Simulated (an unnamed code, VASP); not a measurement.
# CuF2 (CuF2 monolayer) in two plane-wave programs, part 2 of 2

Aim: how closely do two programs agree when they are given the same cell, functional and k mesh? The cell is taken from a series of runs on this material, whose earlier steps may have relaxed, scaled, displaced or heated it; both programs get it as it stands.

VASP 6.6.1 and the unnamed code.

So far: The starting structure; the unnamed code: single point, r2SCAN, DFT+U.

**3. VASP: single point, r2SCAN, DFT+U**

Level of this step: r2SCAN, DFT+U (Cu d 3.9 eV), spin-polarised from a ferromagnetic start; plane waves and PAW (Cu, F) (VASP).

The same cell, functional, mesh and smearing now go to VASP, with its own data sets.

Lines of VASP's logs that name or quote its potential files are left out.

File INCAR:

```
SYSTEM = CuF2
PREC = Accurate
ENCUT = 580
EDIFF = 1E-06
NELM = 200
ISMEAR = -1
SIGMA = 0.03
LREAL = .FALSE.
ALGO = Normal
METAGGA = R2SCAN
LASPH = .TRUE.
NBANDS = 36
ISPIN = 2
MAGMOM = 0.82 0.82 0.08 0.08 0.08 0.08
LDAU = .TRUE.
LDAUTYPE = 2
LDAUL = 2 -1
LDAUU = 3.9 0
LDAUJ = 0 0
LDAUPRINT = 1
LMAXMIX = 4
LORBIT = 11
LWAVE = .FALSE.
LCHARG = .FALSE.
ISIF = 2
GGA_COMPAT = .FALSE.
LMIXTAU = .TRUE.
KPAR = 2
```

File POSCAR:

```
CuF2
1.0
    3.6208140600      3.7327980000      0.0000000000
    0.0000000000      7.4655960000      0.0000000000
    0.0000000000      0.0000000000     15.0000000000
Cu F
2 4
Direct
    0.0000000000      0.0000000000      0.5000000000
    0.0000000000      0.5000000000      0.5000000000
    0.5000000000      0.7500000000      0.5000000000
    0.5000000000      0.2500000000      0.5000000000
    0.0000000000      0.2500000000      0.5000000000
    0.0000000000      0.7500000000      0.5000000000
```

File KPOINTS:

```
Automatic mesh
0
Gamma
7 7 1
0 0 0
```

The projector-augmented-wave data sets are Cu and F (PBE family, release 64).

On the command line:

```bash
$ mpirun -np 2 vasp_std
```

Numbers of over 12 decimals in the logs are rounded to 6 here.

Log:

```text
[banner, memory and clock lines left out]
running    2 mpi-ranks, on    1 nodes
 distrk:  each k-point on    1 cores,    2 groups
 distr:  one band on    1 cores,    1 groups

 POSCAR found type information on POSCAR CuF
 POSCAR found :  2 types and       6 ions
|                                                                             |
|               ----> ADVICE to this user running VASP <----                  |
|                                                                             |
|     You enforced a specific xc type in the INCAR file but a different       |
|     [... a line on the potential file left out ...]
|     I HOPE YOU KNOW WHAT YOU ARE DOING!                                     |
|                                                                             |

 LDA part: xc-table for (None), standard interpolation
 POSCAR, INCAR and KPOINTS ok, starting setup
 FFT: planning ... GRIDC
 FFT: planning ... GRID_SOFT
 FFT: planning ... GRID
 WAVECAR not read
 entering main loop
       N       E                     dE             d eps       ncg     rms          rms(c)
DAV:   1     0.552581850084E+03    0.55258E+03   -0.19917E+04  2304   0.123E+03
DAV:   2     0.514541109345E+02   -0.50113E+03   -0.44176E+03  2896   0.314E+02
DAV:   3    -0.532921335756E+02   -0.10475E+03   -0.10271E+03  2828   0.171E+02
DAV:   4    -0.585201668488E+02   -0.52280E+01   -0.52097E+01  3120   0.509E+01
DAV:   5    -0.586152030093E+02   -0.95036E-01   -0.94970E-01  2812   0.621E+00    0.144E+01
DAV:   6    -0.485313100446E+02    0.10084E+02   -0.29773E+01  3204   0.991E+01    0.584E+00
DAV:   7    -0.438759294433E+02    0.46554E+01   -0.54586E+00  3292   0.203E+01    0.346E+00
DAV:   8    -0.455716046047E+02   -0.16957E+01   -0.44726E-01  3160   0.126E+01    0.215E+00
DAV:   9    -0.427315698209E+02    0.28400E+01   -0.92397E-01  3168   0.134E+01    0.127E+00
DAV:  10    -0.426358506096E+02    0.95719E-01   -0.18720E-01  3388   0.454E+00    0.605E-01
DAV:  11    -0.426991438758E+02   -0.63293E-01   -0.52372E-02  3136   0.281E+00    0.181E-01
DAV:  12    -0.424869130229E+02    0.21223E+00   -0.23080E-02  2748   0.155E+00    0.116E-01
DAV:  13    -0.421015854651E+02    0.38533E+00   -0.13075E-01  2420   0.301E+00    0.144E-01
DAV:  14    -0.420970171280E+02    0.45683E-02   -0.53633E-02  2316   0.205E+00    0.161E-01
[...]
DAV:  28    -0.421175748422E+02   -0.87531E-04   -0.18201E-05  3400   0.627E-02    0.683E-03
DAV:  29    -0.421188172017E+02   -0.12424E-02   -0.35655E-04  2512   0.186E-01    0.275E-03
DAV:  30    -0.421189926843E+02   -0.17548E-03   -0.37892E-05  2332   0.564E-02    0.385E-03
DAV:  31    -0.421192155095E+02   -0.22283E-03   -0.23331E-05  2328   0.455E-02    0.272E-03
DAV:  32    -0.421191949380E+02    0.20572E-04   -0.40592E-06  2144   0.199E-02    0.195E-03
DAV:  33    -0.421192943644E+02   -0.99426E-04   -0.14299E-05  2320   0.352E-02    0.261E-03
DAV:  34    -0.421193290023E+02   -0.34638E-04   -0.92557E-06  2280   0.296E-02    0.318E-03
DAV:  35    -0.421193292316E+02   -0.22929E-06   -0.18787E-06  1944   0.184E-02
   1 F= -.42119329E+02 E0= -.42119329E+02  d E =-.170524E-10  mag=     2.0000
```

From OUTCAR (step 3):

```text
ion  position               nearest neighbor table
   1  0.000  0.000  0.500-   3 1.81   4 1.81   6 1.87   5 1.87
   2  0.000  0.500  0.500-   4 1.81   3 1.81   6 1.87   5 1.87
   3  0.500  0.750  0.500-   2 1.81   1 1.81
   4  0.500  0.250  0.500-   1 1.81   2 1.81
   5  0.000  0.250  0.500-   1 1.87   2 1.87
   6  0.000  0.750  0.500-   1 1.87   2 1.87

  LATTYP: Found a base centered orthorhombic cell.
 ALAT       =     7.2416281200
 B/A-ratio  =     1.0309278351
 C/A-ratio  =     2.0713574008

 Subroutine GETGRP returns: Found  8 space group operations
 (whereof  8 operations were pure point group operations)

The static configuration has the point symmetry D_2h.

 Found     16 irreducible k-points:

   k-points           NKPTS =     16   k-points in BZ     NKDIM =     16   number of bands    NBANDS=     36

   dimension x,y,z NGX =    42 NGY =   60 NGZ =  120
   dimension x,y,z NGXF=    84 NGYF=  120 NGZF=  240

   ENCUT  =  580.0 eV  42.63 Ry    6.53 a.u.  10.21 14.66 29.46*2*pi/ulx,y,z

   NELECT =      50.0000    total number of electrons

 k-points in reciprocal lattice and weights: Automatic mesh
   0.00000000  0.00000000  0.00000000       0.020
   0.14285714  0.00000000  0.00000000       0.041
   0.28571429  0.00000000  0.00000000       0.041
   0.42857143  0.00000000  0.00000000       0.041
   0.00000000  0.14285714  0.00000000       0.082
   0.28571429  0.14285714  0.00000000       0.082
   0.42857143  0.14285714  0.00000000       0.082
  -0.42857143  0.14285714  0.00000000       0.041
   0.00000000  0.28571429  0.00000000       0.082
[...]
-0.42857143  0.42857143  0.00000000       0.082
  -0.28571429  0.42857143  0.00000000       0.041

atom =   1  type =  1  l = 2

 onsite density matrix

spin component  1

  0.9900  0.0000  0.0000 -0.0000 -0.0000
  0.0000  0.9808 -0.0000 -0.0000  0.0000
  0.0000 -0.0000  0.9673 -0.0000 -0.0015
 -0.0000 -0.0000 -0.0000  0.9828 -0.0000
 -0.0000  0.0000 -0.0015 -0.0000  1.0449

spin component  2

  0.9899 -0.0000  0.0000 -0.0000 -0.0000
 -0.0000  0.9795  0.0000 -0.0000 -0.0000
  0.0000  0.0000  0.9587  0.0000  0.0122
 -0.0000 -0.0000  0.0000  0.9816 -0.0000
 -0.0000 -0.0000  0.0122 -0.0000  0.2086

 occupancies and eigenvectors

  o =  0.2084  v =  0.0000  0.0000  0.0000  0.0000  0.0000  0.0000  0.0000  0.0163 -0.0000 -0.9999      0.0000  0.0000  0.0000  0.0000  0.0000  0.0000  0.0000  0.0000  0.0000  0.0000
  o =  0.9589  v =  0.0000  0.0000  0.0000  0.0000  0.0000  0.0000 -0.0000  0.9999  0.0000  0.0163      0.0000  0.0000  0.0000  0.0000  0.0000  0.0000  0.0000  0.0000  0.0000  0.0000
  o =  0.9673  v =  0.0000 -0.0000  0.9998 -0.0000  0.0192  0.0000  0.0000  0.0000  0.0000  0.0000      0.0000  0.0000  0.0000  0.0000  0.0000  0.0000  0.0000  0.0000  0.0000  0.0000
  o =  0.9795  v =  0.0000  0.0000  0.0000  0.0000  0.0000  0.0000  1.0000  0.0000 -0.0000  0.0000      0.0000  0.0000  0.0000  0.0000  0.0000  0.0000  0.0000  0.0000  0.0000  0.0000
  o =  0.9808  v =  0.0000  1.0000  0.0000  0.0000 -0.0000  0.0000  0.0000  0.0000  0.0000  0.0000      0.0000  0.0000  0.0000  0.0000  0.0000  0.0000  0.0000  0.0000  0.0000  0.0000
  o =  0.9816  v =  0.0000  0.0000  0.0000  0.0000  0.0000  0.0000  0.0000 -0.0000  1.0000  0.0000      0.0000  0.0000  0.0000  0.0000  0.0000  0.0000  0.0000  0.0000  0.0000  0.0000
  o =  0.9828  v =  0.0000 -0.0000  0.0000  1.0000 -0.0000  0.0000  0.0000  0.0000  0.0000  0.0000      0.0000  0.0000  0.0000  0.0000  0.0000  0.0000  0.0000  0.0000  0.0000  0.0000
  o =  0.9899  v =  0.0000  0.0000  0.0000  0.0000  0.0000  1.0000  0.0000  0.0000  0.0000  0.0000      0.0000  0.0000  0.0000  0.0000  0.0000  0.0000  0.0000  0.0000  0.0000  0.0000
  o =  0.9900  v =  1.0000  0.0000  0.0000  0.0000  0.0000  0.0000  0.0000  0.0000  0.0000  0.0000      0.0000  0.0000  0.0000  0.0000  0.0000  0.0000  0.0000  0.0000  0.0000  0.0000
  o =  1.0450  v =  0.0000 -0.0000  0.0192 -0.0000 -0.9998  0.0000  0.0000  0.0000  0.0000  0.0000      0.0000  0.0000  0.0000  0.0000  0.0000  0.0000  0.0000  0.0000  0.0000  0.0000

atom =   2  type =  1  l = 2

 onsite density matrix

spin component  1

  0.9900  0.0000 -0.0000 -0.0000  0.0000
  0.0000  0.9808 -0.0000  0.0000  0.0000
 -0.0000 -0.0000  0.9673  0.0000 -0.0015
 -0.0000  0.0000  0.0000  0.9828  0.0000
  0.0000  0.0000 -0.0015  0.0000  1.0449

spin component  2

  0.9899 -0.0000 -0.0000  0.0000  0.0000
 -0.0000  0.9795  0.0000 -0.0000  0.0000
 -0.0000  0.0000  0.9587 -0.0000  0.0122
  0.0000 -0.0000 -0.0000  0.9816 -0.0000
  0.0000  0.0000  0.0122 -0.0000  0.2086

 occupancies and eigenvectors

  o =  0.2084  v =  0.0000  0.0000  0.0000  0.0000  0.0000  0.0000 -0.0000 -0.0163  0.0000  0.9999      0.0000  0.0000  0.0000  0.0000  0.0000  0.0000  0.0000  0.0000  0.0000  0.0000
  o =  0.9589  v =  0.0000  0.0000  0.0000  0.0000  0.0000  0.0000  0.0000 -0.9999 -0.0000 -0.0163      0.0000  0.0000  0.0000  0.0000  0.0000  0.0000  0.0000  0.0000  0.0000  0.0000
  o =  0.9673  v =  0.0000 -0.0000  0.9998  0.0000  0.0192  0.0000  0.0000  0.0000  0.0000  0.0000      0.0000  0.0000  0.0000  0.0000  0.0000  0.0000  0.0000  0.0000  0.0000  0.0000
  o =  0.9795  v =  0.0000  0.0000  0.0000  0.0000  0.0000  0.0000 -1.0000 -0.0000  0.0000 -0.0000      0.0000  0.0000  0.0000  0.0000  0.0000  0.0000  0.0000  0.0000  0.0000  0.0000
  o =  0.9808  v =  0.0000 -1.0000 -0.0000  0.0000 -0.0000  0.0000  0.0000  0.0000  0.0000  0.0000      0.0000  0.0000  0.0000  0.0000  0.0000  0.0000  0.0000  0.0000  0.0000  0.0000
  o =  0.9816  v =  0.0000  0.0000  0.0000  0.0000  0.0000  0.0000  0.0000 -0.0000  1.0000  0.0000      0.0000  0.0000  0.0000  0.0000  0.0000  0.0000  0.0000  0.0000  0.0000  0.0000
  o =  0.9828  v =  0.0000 -0.0000  0.0000 -1.0000  0.0000  0.0000  0.0000  0.0000  0.0000  0.0000      0.0000  0.0000  0.0000  0.0000  0.0000  0.0000  0.0000  0.0000  0.0000  0.0000
  o =  0.9899  v =  0.0000  0.0000  0.0000  0.0000  0.0000  1.0000  0.0000  0.0000  0.0000  0.0000      0.0000  0.0000  0.0000  0.0000  0.0000  0.0000  0.0000  0.0000  0.0000  0.0000
  o =  0.9900  v =  1.0000  0.0000  0.0000  0.0000  0.0000  0.0000  0.0000  0.0000  0.0000  0.0000      0.0000  0.0000  0.0000  0.0000  0.0000  0.0000  0.0000  0.0000  0.0000  0.0000
  o =  1.0450  v =  0.0000  0.0000 -0.0192  0.0000  0.9998  0.0000  0.0000  0.0000  0.0000  0.0000      0.0000  0.0000  0.0000  0.0000  0.0000  0.0000  0.0000  0.0000  0.0000  0.0000

 average (electrostatic) potential at core
       1 -81.4554       2 -81.4554       3 -87.6142       4 -87.6142       5 -87.2332
       6 -87.2332

 E-fermi :  -4.7516

 spin component 1
 k-point     1 :       0.0000    0.0000    0.0000
  band No.  band energies     occupation
    ...
     22      -7.4939      1.00000
     23      -7.1546      1.00000
     24      -7.1042      1.00000
     25      -6.8410      1.00000
     26      -5.3662      1.00000
     27      -0.5375      0.00000
     28       1.0681      0.00000
     29       1.4622      0.00000
     30       3.0278      0.00000
     31       3.1431      0.00000
    ...

 k-point     2 :       0.1429    0.0000    0.0000
  band No.  band energies     occupation
    ...
     22      -7.5656      1.00000
     23      -7.3624      1.00000
     24      -7.1095      1.00000
     25      -6.9520      1.00000
     26      -5.6910      1.00000
     27      -0.1811      0.00000
     28       1.2577      0.00000
     29       1.7059      0.00000
     30       3.0529      0.00000
     31       3.2161      0.00000
    ...

 k-point     3 :       0.2857    0.0000    0.0000
  band No.  band energies     occupation
    ...
     22      -7.4794      1.00000
     23      -7.3670      1.00000
     24      -7.1210      1.00000
     25      -7.0632      1.00000
     26      -6.5599      1.00000
     27       0.7564      0.00000
     28       1.8041      0.00000
     29       2.4288      0.00000
     30       2.6372      0.00000
     31       2.8495      0.00000
    ...

 k-point     4 :       0.4286    0.0000    0.0000
  band No.  band energies     occupation
    ...
     22      -7.4185      1.00000
     23      -7.2118      1.00000
     24      -7.1902      1.00000
     25      -7.1302      1.00000
     26      -7.0671      1.00000
     27       1.9614      0.00000
     28       2.1628      0.00000
     29       2.5669      0.00000
     30       2.6895      0.00000
     31       3.4685      0.00000
    ...

 k-point     5 :       0.0000    0.1429    0.0000
  band No.  band energies     occupation
    ...
     22      -7.4936      1.00000
     23      -7.2174      1.00000
     24      -7.1416      1.00000
     25      -6.9089      1.00000
     26      -5.5293      1.00000
     27      -0.3638      0.00000
     28       1.1603      0.00000
     29       1.5804      0.00000
     30       3.0915      0.00000
     31       3.1192      0.00000
    ...

 k-point     6 :       0.2857    0.1429    0.0000
  band No.  band energies     occupation
    ...
     22      -7.6098      1.00000
     23      -7.4154      1.00000
     24      -7.1489      1.00000
     25      -7.0766      1.00000
     26      -6.1293      1.00000
     27       0.2992      0.00000
     28       1.5319      0.00000
     29       2.0654      0.00000
     30       2.7389      0.00000
     31       2.8624      0.00000
    ...

  Total        5.8282421      0.6278167     -0.2144237     -0.0000000      0.0000000      0.0000000
  in kB       23.0295895      2.4807415     -0.8472690     -0.0000000      0.0000000      0.0000000
  external PRESSURE =       8.2210207 kB  Pullay stress =       0.0000000 kB

  energy-cutoff  :      580.00
  volume of cell :      405.47
      direct lattice vectors                 reciprocal lattice vectors
     3.620814060  3.732798000  0.000000000     0.276180987  0.000000000  0.000000000
     0.000000000  7.465596000  0.000000000    -0.138090493  0.133947779  0.000000000
     0.000000000  0.000000000 15.000000000     0.000000000  0.000000000  0.066666667

 POSITION                                       TOTAL-FORCE (eV/Angst)
 -----------------------------------------------------------------------------------
      0.00000      0.00000      7.50000        -0.000000      0.000000     -0.000000
      0.00000      3.73280      7.50000        -0.000000      0.000000     -0.000000
      1.81041      7.46560      7.50000         0.000000     -0.000000      0.000000
      1.81041      3.73280      7.50000         0.000000      0.000000      0.000000
      0.00000      1.86640      7.50000         0.000000      0.000000     -0.000000
      0.00000      5.59920      7.50000         0.000000      0.000000     -0.000000
 -----------------------------------------------------------------------------------
    total drift:                               -0.000000      0.000000      0.000000

  FREE ENERGIE OF THE ION-ELECTRON SYSTEM (eV)
  ---------------------------------------------------
  free  energy   TOTEN  =       -42.1193292316 eV

  energy  without entropy=      -42.1193292316  energy(sigma->0) =      -42.11932923

 total charge
# of ion       s       p       d       tot
------------------------------------------
    1        0.339   0.405   9.064   9.808
    2        0.339   0.405   9.064   9.808
    3        1.731   4.431   0.000   6.162
    4        1.731   4.431   0.000   6.162
    5        1.730   4.411   0.000   6.141
    6        1.730   4.411   0.000   6.141
--------------------------------------------------
tot          7.599  18.495  18.128  44.223

 magnetization (x)
# of ion       s       p       d       tot
------------------------------------------
    1        0.008   0.010   0.848   0.865
    2        0.008   0.010   0.848   0.865
    3        0.006   0.063   0.000   0.069
    4        0.006   0.063   0.000   0.069
    5        0.006   0.070   0.000   0.076
    6        0.006   0.070   0.000   0.076
--------------------------------------------------
tot          0.040   0.286   1.695   2.021

[... 6 further parts left out ...]
```

The magnetic state follows from one typed start and may not be the lowest.

**4. Comparison**

Known differences besides the potentials themselves: VASP starts from the moments at which the unnamed code ended; U acts on the PAW sphere in VASP and on atomic orbitals in the unnamed code, so only states and trends compare; VASP keeps PBE cores, the unnamed code makes them for the functional; the data sets hold 66 valence electrons in the unnamed code (on its default PAW (the set named soft_2) files) and 50 in VASP; the cutoff is 500 eV in the unnamed code and 580 eV in VASP; site moments are counted in spheres of each program's own size. Total energies have different zeros and are not compared.

Both answers:

| quantity | unnamed code | VASP | difference |
| --- | --- | --- | --- |
| gap on the k mesh (eV) | 1.423 | 1.851 | -0.428 |
| total moment (μB) | 2.00 | 2.00 | 0.00 |
| moment on Cu1 (μB) | 0.82 | 0.86 | -0.05 |
| moment on Cu2 (μB) | 0.82 | 0.86 | -0.05 |
| moment on F6 (μB) | 0.08 | 0.08 | +0.01 |
| moment on F5 (μB) | 0.08 | 0.08 | +0.01 |
| moment on F4 (μB) | 0.08 | 0.07 | +0.01 |
| moment on F3 (μB) | 0.08 | 0.07 | +0.01 |

A gap on the mesh is an upper bound, since the band edges may lie between its points. Where the cell holds vacuum, a pressure given here is an average over it and none of the material.

**5. What the set-up changes**

Further runs change the set-up of one program: the unnamed code's method, potentials or start, or VASP's data sets, cutoff or form of LDA. The table gives the unnamed code less VASP for each quantity, since a change that brings one quantity closer may part another.

| run | gap on the k mesh (eV) | total moment (μB) |
| --- | --- | --- |
| as above | -0.43 | 0 |
| VASP with the data sets Cu_sv_GW and F and a cutoff of 670 eV | -0.68 | 0 |

**6. Outcome**

| Quantity | Value |
| --- | --- |
| difference in gap on the k mesh (single point, r2SCAN, DFT+U) | -0.43 eV |

What this shows: The difference in gap on the k mesh is -0.43 eV (single point, r2SCAN, DFT+U). The data sets hold unlike numbers of valence electrons (66 in the unnamed code and 50 in VASP), so part of the differences may come from the potentials. Single point, r2SCAN, DFT+U, VASP with the data sets Cu_sv_GW and F and a cutoff of 670 eV: the difference in gap on the k mesh goes from -0.43 to -0.68 eV. How closely two codes agree says nothing of how well the functional describes the real material.

[Lines on the potential files, build, host, timing and source positions are cut from VASP's logs without a mark.]

[Logs are printed without paths, hosts, clocks, repeated set-up lines and the standing remarks that a program may print on its own settings, such as how far it seeks lower states.]

[Hosts, paths, dates, database ids (printed as entryN), source tags and the programs' standing remarks are cut or masked in the printed files.]

[VASP runs that did not converge can be left out without a line of their own.]
